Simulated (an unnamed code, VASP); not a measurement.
## Ti32SbO63 (Sb_O): VASP beside the unnamed code

Wanted: the spread between two codes on one cell, functional and k mesh. The cell is taken from a series of runs on this material, whose earlier steps may have relaxed, scaled, displaced or heated it; both programs get it as it stands.

Calculated with the unnamed code; plane waves, with VASP 6.6.1 beside it; r2SCAN.

**1. Starting point**

The cell holds 96 atoms: 32 Ti, 63 O and 1 Sb. Cell: a = 10.684 Å, b = 10.684 Å, c = 9.593 Å, α = 90.0°, β = 90.0°, γ = 90.0°. It derives from TiO2 (TiO2 (I4_1/amd)). Nearest the centre at fractional (0.375, 0.375, 0.457): Sb96 at 0.64 Å, Ti8 at 2.24 Å, Ti11 at 2.32 Å, O62 at 2.38 Å, O42 at 2.71 Å, O58 at 2.77 Å, O77 at 2.82 Å, Ti18 at 2.87 Å. The cell carries charge −1.

**2. The unnamed code: single point, r2SCAN**

The unnamed code runs on its PAW soft_1 files.

With cell and atoms fixed, the geometry can't cause a difference; cores, projectors, grids and the points listed under the comparison can.

input.yaml reads:

```yaml
crystal:
  checkpoint: "../qm1.relax.run"
  host: checkpoint
total_charge: -1
basis:
  ecutwfc: 500
  xc_grid: 2
hamiltonian:
  xc: r2scan
  pseudopotentials: { kind: paw, paw: { folder: soft_1 } }
kpoints:
  mp_grid: { grid: [2, 2, 2], shift: [0.5, 0.5, 0.5] }
scf:
  occupations: { method: fixed }
  max_iter: 80
output:
  forces: true
  charged_corrections:
    epsilon: [6.86, 6.86, 6.3]
    static_epsilon: [65.68, 65.68, 30.22]
    defect_position: [0.375, 0.375, 0.45716]
  eigenvalues: true
  eigenstates: { localisation: true }
checkpoint:
  read: "../qm1.relax.run"
  write: "../qm1.semi.run"
  compress: false
  write_wavefunctions: false
  write_every: 100000
```

The run is started by

```
dft run input.yaml --threads 32 --pin off --max-ram 131891MiB --backend cuda --events-out ev --progress --plain --runs-dir out
```

Numbers of over 12 decimals in the logs are rounded to 6 here.

The program printed:

```text
crystal.checkpoint: the structure is that of <dir>, a `relax` run, at its step 26: its result, under r2scan at a charge of -1 e; 96 atoms read, 0 with a starting moment; crystal.structure_sha256 for this input is
Engine: dft, aarch64-unknown-linux-gnu
Pseudopotentials: kind: paw
Pseudopotential: Ti, paw, valence charge 12, recommended cutoff 500 eV (meta_gga), soft_1/Ti.paw
Pseudopotential: O, paw, valence charge 6, recommended cutoff 500 eV (meta_gga), soft_1/O.paw
Pseudopotential: Sb, paw, valence charge 15, recommended cutoff 500 eV (meta_gga), soft_1/Sb.paw
Functional definition: r2SCAN
  parameter k0 = 0.174
  parameter k1 = 0.065
  parameter a1 = 4.9479
  exchange = r2scan_x(k0 = k0, k1 = k1, a1 = a1)
  correlation = r2scan_c
device memory: the entry about to start is reckoned to put 19.7 GiB on a device that reports 182.5 GiB free
GPU FFT provider: cuFFT
GPU libraries: cuBLAS 13.8.1, cuFFT 12.4.0, cuSOLVER 12.3.2
GPU matrix products: emulated (plane waves: as basis.precision tells), large ones in fixed point in workspaces of 1.00 GiB
Crystal: 96 atoms, lattice volume = 1094.952 Å³
Basis set: ecut = 500 eV, 27819 PW (Γ), exchange–correlation on 160×160×144 points (8 copies of the dense FFT grid, shifted against one another)
Bands: 485, of which v1, the nominal top of the filled ones, is band 389 counted from 1 (388 counted from 0)
Symmetry: 1 space group operations
Space group: P1 (ITA 1), of the structure as read, at distance tolerance 1.0e-4 Å
k-points: 4 of 8 (time reversal used)
Non-local potential: Ti, projectors of the file, l = 0: 3, l = 1: 2, l = 2: 3, l = 3: 1
Non-local potential: O, projectors of the file, l = 0: 2, l = 1: 2, l = 2: 1
Non-local potential: Sb, projectors of the file, l = 0: 2, l = 1: 2, l = 2: 2, l = 3: 1
PAW form: soft (Blöchl's): semilocal exchange-correlation on the pseudo side does not see the compensation charge
PAW frozen core: Ti, regenerated for the run's functional (the file was generated under x = pbe(κ = 0.804, μ = 0.219515), c = pbe(β = 0.066725))
PAW frozen core: O, regenerated for the run's functional (the file was generated under x = pbe(κ = 0.804, μ = 0.219515), c = pbe(β = 0.066725))
PAW frozen core: Sb, regenerated for the run's functional (the file was generated under x = pbe(κ = 0.804, μ = 0.219515), c = pbe(β = 0.066725))
PAW one-centre angular grid: Ti, 590 points (default); XC on 160 Gauss nodes
PAW one-centre angular grid: O, 302 points (default); XC on 160 Gauss nodes
PAW one-centre angular grid: Sb, 590 points (default); XC on 160 Gauss nodes
Initial density: read from a saved state, or passed on in memory by an earlier SCF of this step, an earlier step, the calling program or the single point that the run made first
Stability of the state it starts from, as read at its close in the unpolarized treatment: not read negative (Ritz values of 1 − χ₀K, real part plus size of imaginary part, from 1.0 to 1.6, by its mixing steps under no symmetry)
Initial wavefunctions: pseudopotential atomic-orbital guess — the wavefunctions supplied were not used: wavefunction packing (Γ-real/complex/spinor) differs
GPU buffer pool allocated for 460800 grid points (all kernels)
GPU transforms: local potential and band sums: pruned to the plane-wave sphere, on 80×80×72
Functional: x = r2scan, c = r2scan; τ floored in thin density (d = 2e-4 eV/Å³)
iter 1 solved again at ethr=3.44e-6 eV; its pass at ethr=3.10e-3 eV (dr2=2.68e-2 eV) is discarded
SCF iter   1: F=—  HF=-122595.384982 eV  |Δ(HF+E_count)|=         —  Δρ=1.03e-3  dr2=2.74e-2  dr2_τ=5.51e-4  Hψ=9113
preconditioner: auto → Resta (q_TF=auto, 2.577 Å⁻¹)  ε∞=6.9  [insulator: Δε(μ)=0.081 eV  Ē_g=10.418 eV  n_scr=314 (ndim 8)  ℏωp=25.4 eV  f_vac=0.091  ε∞_Penn≈6.9]
SCF iter   2: F=—  HF=-122595.389773 eV  |Δ(HF+E_count)|=   4.79e-3  Δρ=1.42e-3  dr2=4.70e-2  dr2_τ=1.87e-3  Hψ=2365
SCF iter   3: F=—  HF=-122595.389021 eV  |Δ(HF+E_count)|=   7.52e-4  Δρ=3.57e-4  dr2=1.67e-3  dr2_τ=4.11e-5  Hψ=1602
SCF iter   4: F=—  HF=-122595.382828 eV  |Δ(HF+E_count)|=   6.19e-3  Δρ=1.64e-4  dr2=5.82e-4  dr2_τ=2.08e-5  Hψ=2356
SCF iter   5: F=—  HF=-122595.382779 eV  |Δ(HF+E_count)|=   4.96e-5  Δρ=5.90e-5  dr2=5.42e-5  dr2_τ=4.44e-6  Hψ=2352
SCF iter   6: F=—  HF=-122595.388029 eV  |Δ(HF+E_count)|=   5.25e-3  Δρ=3.61e-5  dr2=2.26e-5  dr2_τ=9.41e-7  Hψ=2984
SCF iter   7: F=—  HF=-122595.388029 eV  |Δ(HF+E_count)|=   4.09e-7  Δρ=2.21e-5  dr2=9.19e-6  dr2_τ=4.88e-7  Hψ=2352
SCF iter   8: F=—  HF=-122595.388029 eV  |Δ(HF+E_count)|=   2.84e-8  Δρ=1.04e-5  dr2=1.95e-6  dr2_τ=9.73e-8  Hψ=2352
SCF iter   9: F=—  HF=-122595.388029 eV  |Δ(HF+E_count)|=   3.07e-9  Δρ=4.29e-6  dr2=2.83e-7  dr2_τ=1.05e-8  Hψ=2352
SCF iter  10: F=-122595.388029 eV  HF=-122595.388029 eV  |Δ(HF+E_count)|=   4.27e-8  Δρ=2.13e-6  dr2=8.48e-8  dr2_τ=4.12e-9  Hψ=8857
SCF 1 converged in 10 iterations: F = -122595.388029 eV  dr2 = 8.48e-8
  greatest PAW one-centre occupation: 1.001 electrons in one spin orbital (limit 2), on the Ti atom at site 49 (counted from 0), in its partial waves of l = 1
SCF converged after 10 iterations
Free energy (F): -122595.388029 eV
Harris-Foulkes:  -122595.388029 eV  (|F-HF|=5.71e-8)
Internal energy: -122595.388029 eV  (E = F + TS)
E sigma→0 (E₀):  -122595.388029 eV
Fermi energy:    10.147411 eV
--- Per-component energies (eV) ---
  E_band       = -8044.638700
  E_kinetic    = 19854.545211
  E_local      = -59540.985913  (includes V_loc(G=0)·N_el)
  E_nonlocal   = 5453.755038
  E_hartree    = 23014.131715
  E_xc         = -8221.021022
  E_vxc        = -11782.867421  (∫ρ·V_xc dr)
  E_paw        = -48491.951072  (= ΣΔE_a)
  E_vpaw       = -8814.079879  (= ΣTr[D̂ρ^β])
  E_aug_tail   = 0.016990  (compensation charges beyond the density's cutoff)
  E_vtau       = 756.715588  (kinetic-family band-sum trace: ∫τ·v_τ [+ j·A + Jᵃ·Aᵃ] dr)
  E_ewald      = -54654.262139
  E_core_change = -9.616838  (= ΣΔE_core)
  E_smearing   = -0.000000  (= −TS)
  E_closure    = -0.000000  (closes the sum)
  E_deformation_potential = -17.485805  (in the stress; not in F)
  Σ components = -122595.388029   (vs F -122595.388029, Δ=0.00e0)
--- Forces (eV/Å), atoms counted from 1 ---
  atom   1  Ti    -0.00126718    -0.00223386    -0.02289455
  atom   2  Ti    -0.01737941     0.03110226     0.03121300
  atom   3  Ti     0.05052246     0.02757044     0.03947754
  atom   4  Ti    -0.01358409    -0.10368551     0.02535982
  atom   5  Ti     0.02606890     0.00358242     0.01716504
  atom   6  Ti     0.01943099     0.03236072    -0.02144722
  [... 90 more lines of this table ...]
  max |Σ_I F_I| component: 2.91e-3 eV/Å
--- Charged-cell corrections in eV (Makov–Payne, q = -1.000 e, ε = [6.860, 6.860, 6.300] of the electrons, [65.680, 65.680, 30.220] with the ions) ---
  F (periodic)     = -122595.388029  (uncorrected; the corrections below are reported, never added to it)
  E_corr1          = +0.296809  (monopole, q²α_M/2ε̄L, of the cell on which ε is isotropic)
  F Makov-Payne    = n/a  (the rows are of the electrons' constant alone; dft place-levels tells what screens the charge)
  no potential alignment in this run, which stands beside a crystal: run the host's input off dft write-host-input, and read the two finished runs by dft place-levels (neither reads a slab, a wire or a sheet, whose cell leaves a vacuum)
--- Band table (eV) ---
  k-point 0: bands = ["-51.3892", "-51.3745", "-51.3512", "-51.3290", "-51.3271", "-51.3153", "-51.3020", "-51.2737", "-51.2520", "-51.2365", "-51.2302", "-51.2279", "-51.2255", "-51.2214", "-51.2162"
  k-point 1: bands = ["-51.3892", "-51.3745", "-51.3512", "-51.3290", "-51.3271", "-51.3153", "-51.3020", "-51.2737", "-51.2520", "-51.2365", "-51.2301", "-51.2279", "-51.2255", "-51.2214", "-51.2162"
  k-point 2: bands = ["-51.3892", "-51.3745", "-51.3512", "-51.3290", "-51.3271", "-51.3153", "-51.3020", "-51.2737", "-51.2520", "-51.2365", "-51.2301", "-51.2279", "-51.2256", "-51.2214", "-51.2164"
  k-point 3: bands = ["-51.3892", "-51.3745", "-51.3512", "-51.3290", "-51.3271", "-51.3153", "-51.3020", "-51.2737", "-51.2520", "-51.2364", "-51.2302", "-51.2279", "-51.2256", "-51.2214", "-51.2164"
```

It took 4.3 s on 1 × NVIDIA GB200 with 32 threads of Arm Neoverse V2, shared host; peak memory 2.2 GiB.

**3. VASP: single point, r2SCAN**

The same cell, functional and mesh now go to VASP, with its own data sets.

Lines of VASP's logs that name or quote its potential files are left out.

INCAR reads:

```
SYSTEM = Ti32SbO63
PREC = Accurate
ENCUT = 580
EDIFF = 1E-06
NELM = 120
ISMEAR = 0
SIGMA = 0.01
LREAL = Auto
ALGO = Normal
METAGGA = R2SCAN
LASPH = .TRUE.
NELECT = 768
NBANDS = 451
LORBIT = 11
LWAVE = .FALSE.
LCHARG = .FALSE.
ISIF = 2
ISYM = 0
GGA_COMPAT = .FALSE.
LMIXTAU = .TRUE.
```

POSCAR reads:

```
Ti32SbO63
1.0
    7.5544556283      7.5544556283      0.0000000000
   -7.5544556283      7.5544556283      0.0000000000
    0.0000000000      0.0000000000      9.5930938415
Ti O Sb
32 63 1
Direct
    0.0000000000      0.0000300000      0.9973800000
    0.9965500000      0.2483800000      0.4979500000
    0.2480900000      0.9996900000      0.4998000000
    0.2444500000      0.2523600000      0.9957500000
    0.1238600000      0.1258100000      0.2458500000
    0.1148400000      0.3736200000      0.7546700000
    0.3689100000      0.1199600000      0.7682100000
    0.3725100000      0.3775600000      0.2238500000
[... 2 atom lines left out ...]
    0.2246900000      0.5192600000      0.5244300000
[... 1 atom line left out ...]
    0.1296600000      0.6218500000      0.2469800000
[... 1 atom line left out ...]
    0.3751700000      0.6302400000      0.7524300000
[... 2 atom lines left out ...]
    0.5625200000      0.2135300000      0.5727000000
[... 2 atom lines left out ...]
    0.6142200000      0.1345500000      0.2351000000
    0.6358300000      0.3889400000      0.7715500000
[... 2 atom lines left out ...]
    0.4986500000      0.5061400000      0.9973900000
    0.4999500000      0.7473100000      0.4996900000
    0.7532100000      0.5020400000      0.5007200000
[... 1 atom line left out ...]
    0.6250700000      0.6253900000      0.2484200000
[... 3 atom lines left out ...]
    0.1328200000      0.1352200000      0.4563100000
[... 3 atom lines left out ...]
    0.0012300000      0.2426000000      0.7057100000
    0.2459600000      0.0034600000      0.7069200000
    0.2401600000      0.2554400000      0.1975100000
[... 1 atom line left out ...]
    0.1083700000      0.3861300000      0.5478000000
    0.3779800000      0.1369900000      0.5535200000
    0.3697200000      0.3793700000      0.0230500000
[... 1 atom line left out ...]
    0.9974200000      0.2472300000      0.2920900000
    0.2537800000      0.0048300000      0.2936500000
    0.2474200000      0.2518600000      0.7891300000
    0.1230500000      0.6389700000      0.4535400000
[... 3 atom lines left out ...]
    0.0012300000      0.4994500000      0.2090400000
[... 1 atom line left out ...]
    0.2355700000      0.5112000000      0.7197200000
    0.2498500000      0.7521200000      0.2074100000
[... 2 atom lines left out ...]
    0.3732800000      0.6212700000      0.5457900000
[... 3 atom lines left out ...]
    0.2527400000      0.5013000000      0.3052200000
[... 1 atom line left out ...]
    0.6174800000      0.1067400000      0.4376600000
[... 4 atom lines left out ...]
    0.5182800000      0.2362300000      0.7545800000
[... 3 atom lines left out ...]
    0.6472500000      0.3609600000      0.5612700000
[... 3 atom lines left out ...]
    0.4990500000      0.2520500000      0.2367200000
[... 2 atom lines left out ...]
    0.6190700000      0.6158600000      0.4573500000
[... 3 atom lines left out ...]
    0.4950100000      0.5051500000      0.2023500000
    0.5036600000      0.7469900000      0.7062500000
    0.7461200000      0.5140600000      0.7109800000
[... 5 atom lines left out ...]
    0.4975900000      0.4996200000      0.7918100000
    0.4992500000      0.7497200000      0.2952500000
    0.7476500000      0.4989200000      0.2928500000
[... 1 atom line left out ...]
    0.3722100000      0.3246000000      0.4939000000
```

KPOINTS reads:

```
Points of the shifted mesh
8
Reciprocal
 0.2500000000  0.2500000000  0.2500000000 1
 0.2500000000  0.2500000000  0.7500000000 1
 0.2500000000  0.7500000000  0.2500000000 1
 0.2500000000  0.7500000000  0.7500000000 1
 0.7500000000  0.2500000000  0.2500000000 1
 0.7500000000  0.2500000000  0.7500000000 1
 0.7500000000  0.7500000000  0.2500000000 1
 0.7500000000  0.7500000000  0.7500000000 1
```

PAW data sets: Ti_sv, O and Sb (PBE family, release 64).

The run is started by

```
export OMP_NUM_THREADS=3
mpirun -np 1 vasp_std
```

The program printed:

```text
[banner, memory and clock lines left out]
running    1 mpi-ranks, on    1 nodes
[...]
Offloading initialized ...    1 GPUs detected
[...]
|                                                                             |
|               ----> ADVICE to this user running VASP <----                  |
|                                                                             |
|     You enforced a specific xc type in the INCAR file but a different       |
|     [... a line on the potential file left out ...]
|     I HOPE YOU KNOW WHAT YOU ARE DOING!                                     |
|                                                                             |

 LDA part: xc-table for (None), standard interpolation
 POSCAR, INCAR and KPOINTS ok, starting setup
[...]
entering main loop
       N       E                     dE             d eps       ncg     rms          rms(c)
DAV:   1     0.140216963954E+05    0.14022E+05   -0.39936E+05  7216   0.220E+03
DAV:   2     0.189302134695E+04   -0.12129E+05   -0.11674E+05  7216   0.693E+02
DAV:   3    -0.123842983461E+04   -0.31315E+04   -0.30169E+04  8704   0.302E+02
DAV:   4    -0.158901052882E+04   -0.35058E+03   -0.34822E+03 10200   0.107E+02
DAV:   5    -0.162126809091E+04   -0.32258E+02   -0.32209E+02 11552   0.262E+01BRMIX: very serious problems
 the old and the new charge density differ
 old charge density:   767.00000 new  768.00000
    0.131E+02
DAV:   6    -0.110531552465E+04    0.51595E+03   -0.12810E+03 10080   0.112E+02    0.399E+01
DAV:   7    -0.111888700096E+04   -0.13571E+02   -0.12260E+02  9808   0.231E+01    0.260E+01
DAV:   8    -0.112202421210E+04   -0.31372E+01   -0.60821E+01 10025   0.180E+01    0.149E+01
DAV:   9    -0.112194034637E+04    0.83866E-01   -0.93527E+00 10848   0.764E+00    0.758E+00
[...]
DAV:  21    -0.112091167700E+04   -0.33245E-05   -0.22193E-05 10792   0.136E-02    0.680E-03
DAV:  22    -0.112091167954E+04   -0.25366E-05   -0.50579E-06  7120   0.705E-03    0.404E-03
DAV:  23    -0.112091167957E+04   -0.33491E-07   -0.13710E-06  5352   0.433E-03
   1 F= -.11209117E+04 E0= -.11209117E+04  d E =-.585483E-10
```

Hardware: 1 × NVIDIA H100 80GB HBM3 (shared with other runs) with 1 MPI rank × 3 threads of AMD EPYC 7R13 (Zen 3), shared host.

Parts of OUTCAR (step 3):

```text
  FREE ENERGIE OF THE ION-ELECTRON SYSTEM (eV)
  ---------------------------------------------------
  free  energy   TOTEN  =     -1120.9116795702 eV

  energy  without entropy=    -1120.9116795701  energy(sigma->0) =    -1120.91167957

[... 2 further parts left out ...]
[key lines of the parts left out:]
E-fermi :   6.3213
```

The run ends at a pressure of 6.59 GPa, with forces up to 0.27 eV/Å.

**4. Side by side**

Known differences besides the potentials themselves: VASP keeps PBE cores, the unnamed code makes them for the functional; fixed occupations in the unnamed code, narrow Gaussian smearing in VASP; the cutoff is 500 eV in the unnamed code and 580 eV in VASP (PREC = Accurate, projectors in real space); in our runs with r2SCAN, forces from VASP's data set Ti_sv part from the unnamed code's all-electron ones, so neither program is the reference here. Total energies have different zeros and are not compared.

Both answers:

| quantity | unnamed code | VASP | difference |
| --- | --- | --- | --- |
| gap on the k mesh (eV) | 0.084 | 0.084 | 0.000 |

Forces on 7 of the 96 atoms, those with the largest forces and the largest differences (eV/Å; atoms numbered as in POSCAR):

| atom | unnamed code x, y, z | VASP x, y, z |
| --- | --- | --- |
| Ti3 | 0.051, 0.028, 0.039 | 0.046, 0.126, 0.046 |
| Ti7 | -0.019, 0.029, -0.053 | -0.029, 0.074, -0.148 |
| Ti8 | -0.028, -0.010, 0.040 | -0.032, -0.042, 0.157 |
| Ti11 | 0.101, 0.053, -0.034 | 0.238, 0.059, -0.112 |
| Ti21 | 0.012, -0.013, 0.011 | 0.189, -0.017, 0.053 |
| O77 | 0.017, 0.011, 0.035 | -0.111, 0.011, 0.041 |
| Sb96 | -0.099, -0.038, -0.026 | -0.144, 0.007, -0.048 |

The forces differ by 31 meV/Å r.m.s., which is 74.5 % of the r.m.s. force of 0.042 eV/Å (both taken over all components). A gap on the mesh is an upper bound, since the band edges may lie between its points. The cell carries a charge of -1 e against a uniform background, so its pressure also hangs on how the neutralising background is counted, and in a defect's cell a gap may be the spacing between its levels.

**5. Outcome**

| Property | Result |
| --- | --- |
| r.m.s. force difference (single point, r2SCAN) | 31 meV/Å |

**Reading.** The r.m.s. force difference is 31 meV/Å (single point, r2SCAN), beyond the 12 meV/Å picked in this series as the mark of a large difference. The data sets hold unlike numbers of valence electrons (778 in the unnamed code and 768 in VASP), so part of the differences may come from the potentials. What causes the difference of the single point, r2SCAN pair stays open here. How closely two codes agree says nothing of how well the functional describes the real material.

[Lines on the potential files, build, host, timing and source positions are cut from VASP's logs without a mark.]

[Logs are printed without paths, hosts, clocks, repeated set-up lines and the standing remarks that a program may print on its own settings, such as how far it seeks lower states.]

[Hosts, paths, dates, database ids (printed as entryN), source tags and the programs' standing remarks are cut or masked in the printed files.]

[VASP runs that did not converge can be left out without a line of their own.]
